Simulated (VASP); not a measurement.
# Sr2SmS3 in VASP: reference runs

Aim: a first look at Sr2SmS3 with PBE, on the cell as given.

Program: VASP 6.6.1. These are calculated values, not measurements. Logs are shortened: lines on timing, memory, paths and dates and some standing lists are left out, and cuts for length are marked.

## 1. The structure

The cell holds a slab with vacuum, 6 atoms: a = 4.125 Å, b = 4.125 Å, c = 14.141 Å, α = 90.00°, β = 90.00°, γ = 90.00°.

## 2. Single point, PBE, collinear spin, ferromagnetic start

INCAR reads:

```
SYSTEM = Sr2SmS3
ALGO     = Normal         ! electronic algorithm
EDIFF    = 1E-7           ! SCF threshold, eV
ENCUT    = 520            ! plane-wave cutoff, eV
GGA      = PE             ! functional
ISIF     = 2              ! what is computed and relaxed
ISMEAR   = -1             ! smearing method
ISPIN    = 2              ! spin polarisation
LASPH    = .True.         ! aspherical terms in the spheres
LCHARG   = .True.         ! write CHGCAR
LELF     = .True.         ! ELF
LMAXMIX  = 6              ! l up to which the mixer works
LORBIT   = 11             ! projections on sites
LREAL    = .False.        ! projectors in reciprocal space
LVHAR    = .True.       
LWAVE    = .False.        ! write WAVECAR
MAGMOM   = 5 0 0 0 0 0    ! initial moments
NBANDS   = 40             ! bands
NELM     = 100            ! most SCF steps
PREC     = Accurate       ! precision mode
SIGMA    = 0.05           ! smearing width, eV
```

KPOINTS reads:

```
k-points
0
Gamma
  7 7 2
  0 0 0
```

POSCAR reads:

```
Sr2SmS3
1.0
    4.1252790000      0.0000000000      0.0000000000
    0.0000000000      4.1252790000      0.0000000000
    0.0000000000      0.0000000000     14.1409340000
Sm Sr S
1 2 3
Direct
    0.5000000000      0.5000000000      0.0000000000
    0.0000000000      0.0000000000      0.7954450000
    0.0000000000      0.0000000000      0.2045550000
    0.0000000000      0.0000000000      0.0000000000
    0.5000000000      0.5000000000      0.7934490000
    0.5000000000      0.5000000000      0.2065510000
```

Potentials or basis: VASP PAW PBE potentials, release 64 (Sm, Sr_sv, S).

Command:

```bash
cat potpaw_PBE.64/Sm/POTCAR potpaw_PBE.64/Sr_sv/POTCAR potpaw_PBE.64/S/POTCAR > POTCAR
mpirun -np 1 vasp_std > vasp.out
```

OUTCAR:

```text
SYSTEM = Sr2SmS3
   EDIFF = 1E-7
   ENCUT = 520
   GGA = PE
   ISIF = 2
   ISMEAR = -1
   ISPIN = 2
   LASPH = .True.
   LORBIT = 11
   LREAL = .False.
   NELM = 100
   PREC = Accurate

 ion  position               nearest neighbor table
   1  0.500  0.500  0.000-   4 2.92   4 2.92   4 2.92   4 2.92   6 2.92   5 2.92   3 4.11   3 4.11
                             2 4.11   3 4.11   2 4.11   2 4.11   3 4.11   2 4.11
   2  0.000  0.000  0.795-   4 2.89   5 2.92   5 2.92   5 2.92   5 2.92   1 4.11   1 4.11   1 4.11
                             1 4.11
   3  0.000  0.000  0.205-   4 2.89   6 2.92   6 2.92   6 2.92   6 2.92   1 4.11   1 4.11   1 4.11
                             1 4.11
   4  0.000  0.000  0.000-   2 2.89   3 2.89   1 2.92   1 2.92   1 2.92   1 2.92
   5  0.500  0.500  0.793-   2 2.92   2 2.92   2 2.92   2 2.92   1 2.92
   6  0.500  0.500  0.207-   3 2.92   3 2.92   3 2.92   3 2.92   1 2.92

  LATTYP: Found a simple tetragonal cell.
 ALAT       =     4.1252790000
 C/A-ratio  =     3.4278733632

  Lattice vectors:

 A1 = (   4.1252790000,   0.0000000000,   0.0000000000)
 A2 = (   0.0000000000,   4.1252790000,   0.0000000000)
 A3 = (   0.0000000000,   0.0000000000,  14.1409340000)

Analysis of symmetry for initial positions (statically):
=====================================================================
 Subroutine PRICEL returns:
 Original cell was already a primitive cell.

 Routine SETGRP: Setting up the symmetry group for a
 simple tetragonal supercell.

 Subroutine GETGRP returns: Found 16 space group operations
 (whereof 16 operations were pure point group operations)
 out of a pool of 16 trial point group operations.

The static configuration has the point symmetry D_4h.

Analysis of symmetry for dynamics (positions and initial velocities):
=====================================================================
 Subroutine PRICEL returns:
 Original cell was already a primitive cell.

 Routine SETGRP: Setting up the symmetry group for a
 simple tetragonal supercell.

 Subroutine GETGRP returns: Found 16 space group operations
 (whereof 16 operations were pure point group operations)
 out of a pool of 16 trial point group operations.

The dynamic configuration has the point symmetry D_4h.

Analysis of structural, dynamic, and magnetic symmetry:
=====================================================================
 Subroutine PRICEL returns:
 Original cell was already a primitive cell.

 Routine SETGRP: Setting up the symmetry group for a
 simple tetragonal supercell.

 Subroutine GETGRP returns: Found 16 space group operations
 (whereof 16 operations were pure point group operations)
 out of a pool of 16 trial point group operations.

The overall configuration has the point symmetry D_4h.

 Subroutine INISYM returns: Found 16 space group operations
 (whereof 16 operations are pure point group operations),
 and found     1 'primitive' translations

----------------------------------------------------------------------------------------

                                     Primitive cell

  volume of cell :     240.6494

  direct lattice vectors                    reciprocal lattice vectors
     4.125279000  0.000000000  0.000000000     0.242407847  0.000000000  0.000000000
     0.000000000  4.125279000  0.000000000     0.000000000  0.242407847  0.000000000
     0.000000000  0.000000000 14.140934000     0.000000000  0.000000000  0.070716687

  length of vectors
     4.125279000  4.125279000 14.140934000     0.242407847  0.242407847  0.070716687

  position of ions in fractional coordinates (direct lattice)
     0.500000000  0.500000000  0.000000000
     0.000000000  0.000000000  0.795445000
     0.000000000  0.000000000  0.204555000
     0.000000000  0.000000000  0.000000000
     0.500000000  0.500000000  0.793449000
     0.500000000  0.500000000  0.206551000

  ion indices of the primitive-cell ions
   primitive index   ion index
                 1           1
                 2           2
[... 38 lines left out ...]
  0.285714  0.142857  0.000000      8.000000
[... 12 lines left out ...]
  0.428571  0.285714  0.500000      8.000000
  0.428571  0.428571  0.500000      4.000000
   k-points           NKPTS =     20   k-points in BZ     NKDIM =     20   number of bands    NBANDS=     40
   number of dos      NEDOS =    301   number of ions     NIONS =      6
   total plane-waves  NPLWV = 110592
   dimension x,y,z NGX =    32 NGY =   32 NGZ =  108
   dimension x,y,z NGXF=    64 NGYF=   64 NGZF=  216
   ions per type =               1   2   3
   NGX,Y,Z   is equivalent  to a cutoff of  12.90, 12.90, 12.70 a.u.
   NGXF,Y,Z  is equivalent  to a cutoff of  25.79, 25.79, 25.39 a.u.
 SYSTEM =  Sr2SmS3
   PREC   = accura    normal or accurate (medium, high low for compatibility)
   ISTART =      0    job   : 0-new  1-cont  2-samecut
   ICHARG =      2    charge: 1-file 2-atom 10-const
   ISPIN  =      2    spin polarized calculation?
   LNONCOLLINEAR =      F non collinear calculations
   LSORBIT =      F    spin-orbit coupling
   LASPH  =      T    aspherical Exc in radial PAW
   ENCUT  =  520.0 eV  38.22 Ry    6.18 a.u.   7.67  7.67 26.29*2*pi/ulx,y,z
   NELM   =    100;   NELMIN=  2; NELMDL= -5     # of ELM steps
   EDIFF  = 0.1E-06   stopping-criterion for ELM
   LREAL  =      F    real-space projection
   EDIFFG = 0.1E-05   stopping-criterion for IOM
   NSW    =      0    number of steps for IOM
   IBRION =     -1    ionic relax: 0-MD 1-quasi-New 2-CG
   NFREE  =      0    steps in history (QN), initial steepest desc. (CG)
   ISIF   =      2    stress and relaxation
   ISYM   =      2    0-nonsym 1-usesym 2-fastsym
   POTIM  = 0.5000    time-step for ionic-motion
   TEBEG  =    0.0;   TEEND  =   0.0 temperature during run
   PSTRESS=    0.0 pullay stress
   NELECT =      54.0000    total number of electrons
   NUPDOWN=      -1.0000    fix difference up-down
   EMIN   =  10.00;   EMAX   =-10.00  energy-range for DOS
   EFERMI =   0.00;   METHOD = LEGACY
   ISMEAR =    -1;   SIGMA  =   0.05  broadening in eV -4-tet -1-fermi 0-gaus
   EFERMI_NEDOS =   21; number of points for ismear=-14 and -15
   IALGO  =     38    algorithm
   IMIX   =      4    mixing-type and parameters
     AMIX     =   0.40;   BMIX     =  1.00
     AMIX_MAG =   1.60;   BMIX_MAG =  1.00
  volume/ion in A,a.u.               =      40.11       270.66
  Fermi-wavevector in a.u.,A,eV,Ry     =   0.994820  1.879937 13.465234  0.989667
  Thomas-Fermi vector in A             =   2.126798
   LORBIT       =     11    0 simple, 1 ext, 2 COOP (PROOUT), +10 PAW based schemes
   GGA     = PE    functional components
   LHFCALC =     F    Hartree Fock is set to
   AEXX    =    0.0000 exact exchange contribution
   IVDW    =     0    specifies the selected vdW correction
   LEPSILON=     F    determine dielectric tensor
   LRPA    =     F    only Hartree local field effects (RPA)
 spin polarized calculation
  energy-cutoff  :      520.00
  volume of cell :      240.65
 maximum number of plane-waves:      6502
 NGX is ok and might be reduce to    32
   NGX = 15   NGY = 15   NGZ = 53

 number of electron      54.0000000 magnetization       5.9602308

 Free energy of the ion-electron system (eV)
  ---------------------------------------------------
  ext. energy  EPLUGINS =         0.00000000
  ---------------------------------------------------
  free energy    TOTEN  =       -36.95188115 eV

  energy without entropy =      -36.87629049  energy(sigma->0) =      -36.91408582

 E-fermi :   2.3075     XC(G=0):  -6.7063

 val. band max:        2.3058652905   @ k =   0.1429   0.1429   0.5000
 cond. band min:       2.3331558673   @ k =   0.4286   0.0000   0.5000
 fundamental gap:      0.0272905768
 Fermi energy:         2.3075198913

 spin component 1

 k-point     1 :       0.0000    0.0000    0.0000
  band No.  band energies     occupation
      1     -37.7685      1.00000
      2     -33.6179      1.00000
      3     -33.6178      1.00000
      4     -17.5521      1.00000
      5     -17.3755      1.00000
      6     -17.3755      1.00000
[... 829 lines left out ...]
     38       5.9035      0.00000
     39       6.0012      0.00000
 Fermi energy:         2.3075198913

 spin component 2

 k-point     1 :       0.0000    0.0000    0.0000
  band No.  band energies     occupation
      1     -35.1717      1.00000
      2     -33.6100      1.00000
      3     -33.6100      1.00000
      4     -15.9200      1.00000
      5     -15.8572      1.00000
      6     -15.6431      1.00000
[... 829 lines left out ...]
     38       6.3150      0.00000
     39       6.4740      0.00000
 [bands above 39 left out]

------------------------ aborting loop because EDIFF is reached ----------------------------------------

  FORCE on cell =-STRESS in cart. coord.  units (eV):
  Direction    XX          YY          ZZ          XY          YZ          ZX
  --------------------------------------------------------------------------------------
  -------------------------------------------------------------------------------------
  Total        2.2151220      2.2151220      1.8427510      0.0000000     -0.0000000      0.0000000
  in kB       14.7476728     14.7476728     12.2685288      0.0000000     -0.0000000      0.0000000
  external PRESSURE =      13.9212915 kB  Pullay stress =       0.0000000 kB

 VOLUME and BASIS-vectors are now :
 -----------------------------------------------------------------------------
  energy-cutoff  :      520.00
  volume of cell :      240.65
      direct lattice vectors                 reciprocal lattice vectors
     4.125279000  0.000000000  0.000000000     0.242407847  0.000000000  0.000000000
     0.000000000  4.125279000  0.000000000     0.000000000  0.242407847  0.000000000
     0.000000000  0.000000000 14.140934000     0.000000000  0.000000000  0.070716687

 POSITION                                       TOTAL-FORCE (eV/Angst)
 -----------------------------------------------------------------------------------
      2.06264      2.06264      0.00000         0.000000      0.000000     -0.000000
      0.00000      0.00000     11.24834         0.000000      0.000000     -0.186718
      0.00000      0.00000      2.89260         0.000000     -0.000000      0.186718
      0.00000      0.00000      0.00000         0.000000      0.000000     -0.000000
      2.06264      2.06264     11.22011         0.000000      0.000000     -0.141889
      2.06264      2.06264      2.92082         0.000000     -0.000000      0.141889
 -----------------------------------------------------------------------------------
    total drift:                                0.000000     -0.000000     -0.000000

  FREE ENERGIE OF THE ION-ELECTRON SYSTEM (eV)
  ---------------------------------------------------
  free  energy   TOTEN  =       -36.9518811498 eV

  energy  without entropy=      -36.8762904937  energy(sigma->0) =      -36.91408582

 total charge

# of ion       s       p       d       f       tot
--------------------------------------------------
    1        2.026   5.687   0.357   5.569  13.640
    2        2.012   5.788   0.233   0.000   8.033
    3        2.012   5.788   0.233   0.000   8.033
    4        1.318   2.462   0.000   0.000   3.779
    5        1.318   2.459   0.000   0.000   3.776
    6        1.318   2.459   0.000   0.000   3.776
--------------------------------------------------
tot         10.004  24.642   0.823   5.569  41.038

 magnetization (x)

# of ion       s       p       d       f       tot
--------------------------------------------------
    1       -0.019  -0.097   0.090   5.525   5.500
    2       -0.000   0.001   0.011   0.000   0.012
    3       -0.000   0.001   0.011   0.000   0.012
    4       -0.005  -0.053   0.000   0.000  -0.058
    5       -0.001  -0.011   0.000   0.000  -0.012
    6       -0.001  -0.011   0.000   0.000  -0.012
--------------------------------------------------
tot         -0.027  -0.169   0.113   5.525   5.443
```

It took 12 min on 1 thread of AMD EPYC 9R45 (Zen 5), shared host; peak memory 0.59 GiB.

Results:

```yaml
Free_energy: -36.9519 eV
Largest_force: 0.187 eV/Å
Band_gap_on_the_k_mesh: none (metal or under the smearing width)
Net_moment: 5.96 μB per cell
Site_moments: Sm +5.50; Sr +0.01; S -0.06, -0.01 μB
Valence_electrons_inside_the_program's_atomic_spheres: Sm 13.64; Sr 8.03; S 3.78
```

Forces on the atoms (eV/Å):
```
Sm   0.000  0.000  0.000
Sr   0.000  0.000 -0.187
Sr   0.000  0.000  0.187
S    0.000  0.000  0.000
S    0.000  0.000 -0.142
S    0.000  0.000  0.142
```

Levels at points of the mesh, in eV from the Fermi level:
Spin up:
| k point | band 27 | band 28 | band 29 | band 30 | band 31 | band 32 | band 33 | band 34 |
| --- | --- | --- | --- | --- | --- | --- | --- | --- |
| (0.00, 0.00, 0.00) | -0.41 | -0.20 | -0.15 | 0.10 | 0.18 | 0.18 | 0.35 | 0.74 |
| (0.00, 0.00, 0.50) | -0.41 | -0.20 | -0.15 | 0.07 | 0.18 | 0.18 | 0.74 | 0.82 |
Spin down:
```
           k point  band 21  band 22  band 23  band 24  band 25  band 26  band 27  band 28
(0.00, 0.00, 0.00)    -2.54    -2.54    -2.43    -2.43    -0.17     0.40     0.68     1.38
(0.00, 0.00, 0.50)    -2.54    -2.54    -2.43    -2.43    -0.17     0.68     0.78     1.02
```

Caveat: the magnetic or orbital state may not be the lowest; spin-orbit coupling is left out, which moves the levels of the heavy elements; without U or exact exchange the f levels are misplaced, which can close gaps and shift moments and volumes.
